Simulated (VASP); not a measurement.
# BiPd (P6_3/mmc) in VASP: notebook, part 2 of 2

VASP 6.6.1. Earlier steps stand in the parts before.

### 3 Single point, PBEsol

File INCAR:

```
  PREC = Accurate
  ENCUT = 520
  EDIFF = 1E-6
  ISMEAR = 1
  SIGMA = 0.05
  LREAL = False
  LASPH = True
  NELM = 80
  ALGO = Normal
  ISIF = 2
  LWAVE = False
  LCHARG = True
  GGA = PS
  LELF = True
  LVHAR = True
  NBANDS = 33
```

File KPOINTS:

```
Automatic mesh
0
Gamma
  6 6 4
```

File POSCAR:

```
BiPd
1.0
    4.2300000000      0.0000000000      0.0000000000
   -2.1150000000      3.6632870000      0.0000000000
    0.0000000000      0.0000000000      5.6900000000
Bi Pd
2 2
Direct
    0.3333333333      0.6666666667      0.2500000000
    0.6666666667      0.3333333333      0.7500000000
    0.0000000000      0.0000000000      0.0000000000
    0.0000000000      0.0000000000      0.5000000000
```

Potentials or basis: VASP PAW PBE potentials, release 64 (Bi_d, Pd).

Started as:

```sh
cat potpaw_PBE.64/Bi_d/POTCAR potpaw_PBE.64/Pd/POTCAR > POTCAR
mpirun -np 1 vasp_std > vasp.out
```

OUTCAR:

```text
PREC = Accurate
   ENCUT = 520
   EDIFF = 1E-6
   ISMEAR = 1
   LREAL = False
   LASPH = True
   NELM = 80
   ISIF = 2
   GGA = PS

 ion  position               nearest neighbor table
   1  0.333  0.667  0.250-   3 2.83   4 2.83   3 2.83   4 2.83   3 2.83   4 2.83   2 3.75   2 3.75
                             2 3.75   2 3.75   2 3.75   2 3.75
   2  0.667  0.333  0.750-   3 2.83   4 2.83   3 2.83   4 2.83   3 2.83   4 2.83   1 3.75   1 3.75
                             1 3.75   1 3.75   1 3.75   1 3.75
   3  0.000  0.000  0.000-   1 2.83   2 2.83   2 2.83   1 2.83   2 2.83   1 2.83   4 2.85   4 2.85

   4  0.000  0.000  0.500-   1 2.83   2 2.83   2 2.83   1 2.83   2 2.83   1 2.83   3 2.85   3 2.85

  LATTYP: Found a hexagonal cell.
 ALAT       =     4.2300000000
 C/A-ratio  =     1.3451536643

  Lattice vectors:

 A1 = (   4.2300000000,   0.0000000000,   0.0000000000)
 A2 = (  -2.1150000000,   3.6632870000,   0.0000000000)
 A3 = (   0.0000000000,   0.0000000000,   5.6900000000)

Analysis of symmetry for initial positions (statically):
=====================================================================
 Subroutine PRICEL returns:
 Original cell was already a primitive cell.

 Routine SETGRP: Setting up the symmetry group for a
 hexagonal supercell.

 Subroutine GETGRP returns: Found 24 space group operations
 (whereof 12 operations were pure point group operations)
 out of a pool of 24 trial point group operations.

The static configuration has the point symmetry D_3d.
 The point group associated with its full space group is D_6h.

Analysis of symmetry for dynamics (positions and initial velocities):
=====================================================================
 Subroutine PRICEL returns:
 Original cell was already a primitive cell.

 Routine SETGRP: Setting up the symmetry group for a
[... 123 lines left out ...]
   EFERMI_NEDOS =   21; number of points for ismear=-14 and -15
   IALGO  =     38    algorithm
   IMIX   =      4    mixing-type and parameters
     AMIX     =   0.40;   BMIX     =  1.00
     AMIX_MAG =   1.60;   BMIX_MAG =  1.00
  volume/ion in A,a.u.               =      22.04       148.75
  Fermi-wavevector in a.u.,A,eV,Ry     =   1.355055  2.560683 24.982670  1.836174
  Thomas-Fermi vector in A             =   2.482175
   LORBIT       =      0    0 simple, 1 ext, 2 COOP (PROOUT), +10 PAW based schemes
   GGA     = PS    functional components
   LHFCALC =     F    Hartree Fock is set to
   AEXX    =    0.0000 exact exchange contribution
   IVDW    =     0    specifies the selected vdW correction
   LEPSILON=     F    determine dielectric tensor
   LRPA    =     F    only Hartree local field effects (RPA)
 non-spin polarized calculation
 Methfessel and Paxton  Order N= 1 SIGMA  =   0.05
  energy-cutoff  :      520.00
  volume of cell :       88.17
 maximum number of plane-waves:      2388
 NGX is ok and might be reduce to    32
   NGX = 15   NGY = 15   NGZ = 21

 number of electron      49.9999998 magnetization

 Free energy of the ion-electron system (eV)
  ---------------------------------------------------
  ext. energy  EPLUGINS =         0.00000000
  ---------------------------------------------------
  free energy    TOTEN  =       -21.81819974 eV

  energy without entropy =      -21.81885402  energy(sigma->0) =      -21.81841783

 E-fermi :   8.8022     XC(G=0): -11.5168

 val. band max:        8.7648019385   @ k =   0.1667  -0.0000   0.0000
 cond. band min:       8.8383714619   @ k =   0.3333   0.1667   0.0000
 fundamental gap:      0.0735695233
 Fermi energy:         8.8021601431

 k-point     1 :       0.0000    0.0000    0.0000
  band No.  band energies     occupation
      1     -13.9075      2.00000
      2     -13.9075      2.00000
      3     -13.8716      2.00000
      4     -13.8716      2.00000
      5     -13.8636      2.00000
      6     -13.8636      2.00000
[... 745 lines left out ...]
     32      16.0555      0.00000
     33      17.9331      0.00000

------------------------ aborting loop because EDIFF is reached ----------------------------------------

  FORCE on cell =-STRESS in cart. coord.  units (eV):
  Direction    XX          YY          ZZ          XY          YZ          ZX
  --------------------------------------------------------------------------------------
  -------------------------------------------------------------------------------------
  Total        0.4160172      0.4160171     -0.0433476      0.0000000      0.0000000     -0.0000000
  in kB        7.5595905      7.5595886     -0.7876838      0.0000000      0.0000000     -0.0000000
  external PRESSURE =       4.7771651 kB  Pullay stress =       0.0000000 kB

 VOLUME and BASIS-vectors are now :
 -----------------------------------------------------------------------------
  energy-cutoff  :      520.00
  volume of cell :       88.17
      direct lattice vectors                 reciprocal lattice vectors
     4.230000000  0.000000000  0.000000000     0.236406619  0.136489442  0.000000000
    -2.115000000  3.663287000  0.000000000     0.000000000  0.272978885  0.000000000
     0.000000000  0.000000000  5.690000000     0.000000000  0.000000000  0.175746924

 POSITION                                       TOTAL-FORCE (eV/Angst)
 -----------------------------------------------------------------------------------
     -0.00000      2.44219      1.42250        -0.000000     -0.000000      0.000000
      2.11500      1.22110      4.26750         0.000000     -0.000000     -0.000000
      0.00000      0.00000      0.00000         0.000000      0.000000     -0.000000
      0.00000      0.00000      2.84500         0.000000      0.000000     -0.000000
 -----------------------------------------------------------------------------------
    total drift:                               -0.000000      0.000000      0.000000

  FREE ENERGIE OF THE ION-ELECTRON SYSTEM (eV)
  ---------------------------------------------------
  free  energy   TOTEN  =       -21.8181997424 eV

  energy  without entropy=      -21.8188540158  energy(sigma->0) =      -21.81841783
```

stdout:

```text
POSCAR found type information on POSCAR BiPd
 POSCAR found :  2 types and       4 ions
 scaLAPACK will be used
 -----------------------------------------------------------------------------
|                                                                             |
|                                                                             |
|     You enforced a specific xc type in the INCAR file but a different       |
|     I HOPE YOU KNOW WHAT YOU ARE DOING!                                     |
|                                                                             |
 -----------------------------------------------------------------------------

 LDA part: xc-table for (Slater+PW92), standard interpolation
 POSCAR, INCAR and KPOINTS ok, starting setup
 FFT: planning ... GRIDC
 FFT: planning ... GRID_SOFT
 FFT: planning ... GRID
 WAVECAR not read
 entering main loop
```

Run time: 61 s. Hardware: 1 thread of Intel Xeon 8259CL, shared host; peak memory 0.22 GiB.

What came out:

- Free energy: -21.8182 eV
- Pressure: 0.5 GPa
- Band gap on the k mesh: zero (bands 25 and 26 overlap by 3.98 eV)

Stress tensor (GPa, compression positive):
```
 0.76  0.00  0.00
 0.00  0.76  0.00
 0.00  0.00 -0.08
```

Levels at points of the mesh, in eV from the Fermi level:
| k point | band 22 | band 23 | band 24 | band 25 | band 26 | band 27 | band 28 | band 29 |
| --- | --- | --- | --- | --- | --- | --- | --- | --- |
| (0.00, 0.00, 0.00) | -1.98 | 0.11 | 0.97 | 0.97 | 2.99 | 3.16 | 3.26 | 3.26 |
| (0.50, 0.00, 0.00) | -2.08 | -1.97 | -1.95 | -1.94 | -1.21 | 1.78 | 4.23 | 4.52 |
| (0.00, 0.00, 0.50) | -2.82 | -0.77 | -0.77 | 2.49 | 2.49 | 2.49 | 2.49 | 5.27 |
| (0.50, 0.00, 0.50) | -2.64 | -2.35 | -2.35 | 0.77 | 0.77 | 1.61 | 1.61 | 4.80 |

Caveat: the PAW data sets were made with another functional, which shifts forces and pressure a little; spin-orbit coupling is left out, which moves the levels of the heavy elements.

The gap in the log of VASP goes by the Fermi energy; the results here count the filled bands.